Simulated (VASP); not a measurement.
# CrN (F-43m) in VASP: single point with PBEsol+U

Aim: the single point of CrN with PBEsol+U.

Everything below comes from runs of VASP 6.6.1. Logs are shortened: lines on timing, memory, paths and dates and some standing lists are left out, and cuts for length are marked.

## 1. The cell of the first run

Symmetry: F-43m, No. 216, cubic system. The conventional cell has a = 4.400 Å, b = 4.400 Å, c = 4.400 Å, α = 90.00°, β = 90.00°, γ = 90.00°. Cr (site symmetry -43m) has 4 N at 1.91 Å within 2.5 Å. Within 2.5 Å of N (site symmetry -43m) lie 4 Cr at 1.91 Å.

## 2. Single point, PBEsol+U, collinear spin, antiferromagnetic start

Input file INCAR:

```
SYSTEM = CrN
PREC = Accurate ; ENCUT = 520
EDIFF = 1E-6 ; ISMEAR = -1
SIGMA = 0.05 ; LREAL = .FALSE.
LASPH = .TRUE. ; NELM = 150
ALGO = Normal ; ISIF = 2
LWAVE = .FALSE. ; LCHARG = .FALSE.
ISPIN = 2 ; MAGMOM = 2.13 -2.13 0 0
LORBIT = 11 ; LMAXMIX = 4
LDAU = .TRUE. ; LDAUTYPE = 2
LDAUL = 2 -1 ; LDAUU = 3.5 0
LDAUJ = 0 0 ; LDAUPRINT = 1
GGA = PS ; NBANDS = 29
```

Input file KPOINTS:

```
regular mesh
0
G
  10 5 10
  0 0 0
```

Input file POSCAR:

```
CrN
1.0
    0.0000000000      2.1998582200      2.1998582200
    4.3997164400      0.0000000000      4.3997164400
    4.3997164400      2.1998582200      2.1998582200
Cr N
2 2
Direct
    0.2500000000      0.0000000000      0.2500000000
    0.2500000000      0.5000000000      0.2500000000
    0.0000000000      0.0000000000      0.0000000000
    0.0000000000      0.5000000000      0.0000000000
```

Potentials or basis: VASP PAW PBE potentials, release 64 (Cr_pv, N).

On the command line:

```
> cat potpaw_PBE.64/Cr_pv/POTCAR potpaw_PBE.64/N/POTCAR > POTCAR
> mpirun -np 1 vasp_std > vasp.out
```

OUTCAR:

```text
SYSTEM = CrN
   PREC = Accurate
   ENCUT = 520
   EDIFF = 1E-6
   ISMEAR = -1
   LREAL = .FALSE.
   LASPH = .TRUE.
   NELM = 150
   ISIF = 2
   ISPIN = 2
   LORBIT = 11
   GGA = PS

 ion  position               nearest neighbor table
   1  0.250  0.000  0.250-   3 1.91   4 1.91   4 1.91   3 1.91   2 3.11   2 3.11   2 3.11   2 3.11
                             2 3.11   2 3.11   2 3.11   2 3.11
   2  0.250  0.500  0.250-   3 1.91   4 1.91   3 1.91   4 1.91   1 3.11   1 3.11   1 3.11   1 3.11
                             1 3.11   1 3.11   1 3.11   1 3.11
   3  0.000  0.000  0.000-   1 1.91   2 1.91   2 1.91   1 1.91
   4  0.000  0.500  0.000-   2 1.91   1 1.91   1 1.91   2 1.91

  LATTYP: Found a simple tetragonal cell.
 ALAT       =     3.1110693300
 C/A-ratio  =     1.4142135624

  Lattice vectors:

 A1 = (   0.0000000000,  -2.1998582200,   2.1998582200)
 A2 = (   0.0000000000,  -2.1998582200,  -2.1998582200)
 A3 = (   4.3997164400,   0.0000000000,   0.0000000000)

Analysis of symmetry for initial positions (statically):
=====================================================================
 Subroutine PRICEL returns following result:

  LATTYP: Found a face centered cubic cell.
 ALAT       =     4.3997164400
[... 12 lines left out ...]
 Subroutine GETGRP returns: Found  8 space group operations
 (whereof  8 operations were pure point group operations)
 out of a pool of 16 trial point group operations.

The static configuration has the point symmetry D_2d.

Analysis of symmetry for dynamics (positions and initial velocities):
=====================================================================
 Subroutine PRICEL returns following result:

  LATTYP: Found a face centered cubic cell.
 ALAT       =     4.3997164400
[... 12 lines left out ...]
 Subroutine GETGRP returns: Found  8 space group operations
 (whereof  8 operations were pure point group operations)
 out of a pool of 16 trial point group operations.

The dynamic configuration has the point symmetry D_2d.

Analysis of structural, dynamic, and magnetic symmetry:
=====================================================================
 Subroutine PRICEL returns following result:

  LATTYP: Found a face centered cubic cell.
 ALAT       =     4.3997164400
[... 12 lines left out ...]
 Subroutine GETGRP returns: Found  8 space group operations
 (whereof  8 operations were pure point group operations)
 out of a pool of 16 trial point group operations.

The overall configuration has the point symmetry D_2d.

 Subroutine INISYM returns: Found  8 space group operations
 (whereof  8 operations are pure point group operations),
 and found     2 'primitive' translations

----------------------------------------------------------------------------------------

                                     Primitive cell

  volume of cell :      21.2919

  direct lattice vectors                    reciprocal lattice vectors
     2.199858220 -2.199858220  0.000000000     0.227287375 -0.227287375  0.227287375
     0.000000000 -2.199858220 -2.199858220    -0.227287375 -0.227287375 -0.227287375
     2.199858220  0.000000000 -2.199858220     0.227287375  0.227287375 -0.227287375

  length of vectors
     3.111069330  3.111069330  3.111069330     0.393673281  0.393673281  0.393673281

  position of ions in fractional coordinates (direct lattice)
     0.250000000  0.250000000  0.250000000
     0.000000000  0.000000000  0.000000000

  ion indices of the primitive-cell ions
[... 131 lines left out ...]

  0.2696  0.0000  0.0000 -0.0000 -0.0000
  0.0000  0.3004 -0.0000  0.0000 -0.0000
  0.0000 -0.0000  0.0754 -0.0000 -0.0006
 -0.0000  0.0000 -0.0000  0.2696 -0.0000
 -0.0000 -0.0000 -0.0006 -0.0000  0.0761

 occupancies and eigenvectors

  o =  0.0751  v =  0.0000  0.0000  0.0000  0.0000  0.0000  0.0000 -0.0000  0.8660  0.0000  0.5000      0.0000  0.0000  0.0000  0.0000  0.0000  0.0000  0.0000  0.0000  0.0000  0.0000
  o =  0.0764  v =  0.0000  0.0000  0.0000  0.0000  0.0000  0.0000  0.0000 -0.5000 -0.0000  0.8660      0.0000  0.0000  0.0000  0.0000  0.0000  0.0000  0.0000  0.0000  0.0000  0.0000
  o =  0.2696  v =  0.0000  0.0000  0.0000  0.0000  0.0000  0.0000  0.0000 -0.0000  1.0000 -0.0000      0.0000  0.0000  0.0000  0.0000  0.0000  0.0000  0.0000  0.0000  0.0000  0.0000
  o =  0.2696  v =  0.0000  0.0000  0.0000  0.0000  0.0000  1.0000  0.0000  0.0000  0.0000  0.0000      0.0000  0.0000  0.0000  0.0000  0.0000  0.0000  0.0000  0.0000  0.0000  0.0000
  o =  0.3004  v =  0.0000  0.0000  0.0000  0.0000  0.0000  0.0000  1.0000  0.0000 -0.0000 -0.0000      0.0000  0.0000  0.0000  0.0000  0.0000  0.0000  0.0000  0.0000  0.0000  0.0000
  o =  0.4811  v =  0.0000  1.0000 -0.0000 -0.0000  0.0000  0.0000  0.0000  0.0000  0.0000  0.0000      0.0000  0.0000  0.0000  0.0000  0.0000  0.0000  0.0000  0.0000  0.0000  0.0000
  o =  0.4921  v =  0.0000  0.0000 -0.0000  1.0000 -0.0000  0.0000  0.0000  0.0000  0.0000  0.0000      0.0000  0.0000  0.0000  0.0000  0.0000  0.0000  0.0000  0.0000  0.0000  0.0000
  o =  0.4921  v =  1.0000  0.0000  0.0000  0.0000  0.0000  0.0000  0.0000  0.0000  0.0000  0.0000      0.0000  0.0000  0.0000  0.0000  0.0000  0.0000  0.0000  0.0000  0.0000  0.0000
  o =  0.8971  v =  0.0000  0.0000  0.5000 -0.0000 -0.8660  0.0000  0.0000  0.0000  0.0000  0.0000      0.0000  0.0000  0.0000  0.0000  0.0000  0.0000  0.0000  0.0000  0.0000  0.0000
  o =  0.9127  v =  0.0000 -0.0000 -0.8660 -0.0000 -0.5000  0.0000  0.0000  0.0000  0.0000  0.0000      0.0000  0.0000  0.0000  0.0000  0.0000  0.0000  0.0000  0.0000  0.0000  0.0000

atom =   2  type =  1  l = 2

 onsite density matrix

spin component  1

  0.2696  0.0000 -0.0000 -0.0000  0.0000
  0.0000  0.3004  0.0000 -0.0000  0.0000
 -0.0000  0.0000  0.0754 -0.0000 -0.0006
 -0.0000 -0.0000 -0.0000  0.2696 -0.0000
  0.0000  0.0000 -0.0006 -0.0000  0.0761

spin component  2

  0.4921 -0.0000  0.0000 -0.0000 -0.0000
 -0.0000  0.4811 -0.0000 -0.0000 -0.0000
  0.0000 -0.0000  0.9088  0.0000  0.0068
 -0.0000 -0.0000  0.0000  0.4921  0.0000
 -0.0000 -0.0000  0.0068  0.0000  0.9010

 occupancies and eigenvectors

  o =  0.0751  v =  0.0000 -0.0000  0.8660 -0.0000  0.5000  0.0000  0.0000  0.0000  0.0000  0.0000      0.0000  0.0000  0.0000  0.0000  0.0000  0.0000  0.0000  0.0000  0.0000  0.0000
  o =  0.0764  v =  0.0000 -0.0000  0.5000  0.0000 -0.8660  0.0000  0.0000  0.0000  0.0000  0.0000      0.0000  0.0000  0.0000  0.0000  0.0000  0.0000  0.0000  0.0000  0.0000  0.0000
  o =  0.2696  v =  1.0000  0.0000  0.0000  0.0000  0.0000  0.0000  0.0000  0.0000  0.0000  0.0000      0.0000  0.0000  0.0000  0.0000  0.0000  0.0000  0.0000  0.0000  0.0000  0.0000
  o =  0.2696  v =  0.0000 -0.0000 -0.0000  1.0000  0.0000  0.0000  0.0000  0.0000  0.0000  0.0000      0.0000  0.0000  0.0000  0.0000  0.0000  0.0000  0.0000  0.0000  0.0000  0.0000
  o =  0.3004  v =  0.0000  1.0000 -0.0000  0.0000  0.0000  0.0000  0.0000  0.0000  0.0000  0.0000      0.0000  0.0000  0.0000  0.0000  0.0000  0.0000  0.0000  0.0000  0.0000  0.0000
  o =  0.4811  v =  0.0000  0.0000  0.0000  0.0000  0.0000  0.0000  1.0000  0.0000  0.0000  0.0000      0.0000  0.0000  0.0000  0.0000  0.0000  0.0000  0.0000  0.0000  0.0000  0.0000
  o =  0.4921  v =  0.0000  0.0000  0.0000  0.0000  0.0000  0.0000 -0.0000 -0.0000  1.0000 -0.0000      0.0000  0.0000  0.0000  0.0000  0.0000  0.0000  0.0000  0.0000  0.0000  0.0000
  o =  0.4921  v =  0.0000  0.0000  0.0000  0.0000  0.0000  1.0000  0.0000  0.0000  0.0000  0.0000      0.0000  0.0000  0.0000  0.0000  0.0000  0.0000  0.0000  0.0000  0.0000  0.0000
  o =  0.8971  v =  0.0000  0.0000  0.0000  0.0000  0.0000  0.0000 -0.0000 -0.5000 -0.0000  0.8660      0.0000  0.0000  0.0000  0.0000  0.0000  0.0000  0.0000  0.0000  0.0000  0.0000
  o =  0.9127  v =  0.0000  0.0000  0.0000  0.0000  0.0000  0.0000 -0.0000  0.8660 -0.0000  0.5000      0.0000  0.0000  0.0000  0.0000  0.0000  0.0000  0.0000  0.0000  0.0000  0.0000

 number of electron      33.9999993 magnetization       0.0000000

 Free energy of the ion-electron system (eV)
  ---------------------------------------------------
  ext. energy  EPLUGINS =         0.00000000
  ---------------------------------------------------
  free energy    TOTEN  =       -33.33459613 eV

  energy without entropy =      -33.32106313  energy(sigma->0) =      -33.32782963

 E-fermi :   8.0113     XC(G=0): -12.2964

 val. band max:        7.9957468097   @ k =  -0.3000   0.0000   0.2000
 cond. band min:       8.0408408870   @ k =   0.3000   0.0000   0.0000
 fundamental gap:      0.0450940774
 Fermi energy:         8.0113002334

 spin component 1

 k-point     1 :       0.0000    0.0000    0.0000
  band No.  band energies     occupation
      1     -36.5613      1.00000
      2     -36.4654      1.00000
      3     -36.4654      1.00000
      4     -34.2018      1.00000
      5     -34.1308      1.00000
      6     -34.1308      1.00000
[... 1529 lines left out ...]
     28      16.5194      0.00000
     29      18.0433      0.00000

 [... further k-points ...]
[... 5 lines left out ...]
  --------------------------------------------------------------------------------------
  -------------------------------------------------------------------------------------
  Total        1.0291414      1.1647129      1.1647129      0.0000000      0.0000000     -0.0000000
  in kB       38.7205534     43.8213156     43.8213156      0.0000000      0.0000000     -0.0000000
  external PRESSURE =      42.1210615 kB  Pullay stress =       0.0000000 kB

 VOLUME and BASIS-vectors are now :
 -----------------------------------------------------------------------------
  energy-cutoff  :      520.00
  volume of cell :       42.58
      direct lattice vectors                 reciprocal lattice vectors
     0.000000000  2.199858220  2.199858220    -0.227287375  0.227287375  0.227287375
     4.399716440  0.000000000  4.399716440     0.000000000 -0.227287375  0.227287375
     4.399716440  2.199858220  2.199858220     0.227287375  0.227287375 -0.227287375

 POSITION                                       TOTAL-FORCE (eV/Angst)
 -----------------------------------------------------------------------------------
      1.09993      1.09993      1.09993        -0.000000     -0.000000     -0.000000
      3.29979      1.09993      3.29979        -0.000000     -0.000000     -0.000000
      0.00000      0.00000      0.00000         0.000000     -0.000000      0.000000
      2.19986      0.00000      2.19986         0.000000      0.000000     -0.000000
 -----------------------------------------------------------------------------------
    total drift:                               -0.000016     -0.000008     -0.000001

  FREE ENERGIE OF THE ION-ELECTRON SYSTEM (eV)
  ---------------------------------------------------
  free  energy   TOTEN  =       -33.3345961340 eV

  energy  without entropy=      -33.3210631347  energy(sigma->0) =      -33.32782963

 total charge

# of ion       s       p       d       tot
------------------------------------------
    1        0.369   6.406   4.227  11.002
    2        0.369   6.406   4.227  11.002
    3        1.252   2.506   0.000   3.758
    4        1.252   2.506   0.000   3.758
--------------------------------------------------
tot          3.242  17.824   8.455  29.521

 magnetization (x)

# of ion       s       p       d       tot
------------------------------------------
    1        0.011   0.026   2.279   2.316
    2       -0.011  -0.026  -2.279  -2.316
    3        0.000   0.000   0.000   0.000
    4        0.000   0.000   0.000   0.000
--------------------------------------------------
tot          0.000   0.000   0.000   0.000
```

It took 2.9 min on 1 thread of Intel Xeon Platinum 8375C at 2.90GHz (Ice Lake), shared host; peak memory 0.3 GiB.

Results:

```yaml
Free_energy: -33.3346 eV
Pressure: 4.2 GPa
Band_gap_on_the_k_mesh: zero (filled and empty bands overlap)
Net_moment: 0.00 μB per cell
Site_moments: Cr +2.32, -2.32; N +0.00 μB
Valence_electrons_inside_the_program's_atomic_spheres: Cr 11.00; N 3.76
```

Eigenvalues of the final occupation matrices:
```tsv
site	spin	trace	eigenvalues
site 1 d	1	3.28	0.48 0.49 0.49 0.90 0.91
site 1 d	2	0.99	0.08 0.08 0.27 0.27 0.30
site 2 d	1	0.99	0.08 0.08 0.27 0.27 0.30
site 2 d	2	3.28	0.48 0.49 0.49 0.90 0.91
```

Caveat: the k points lie up to 0.40 Å⁻¹ apart; the PAW data sets were made with another functional, which shifts forces and pressure a little.
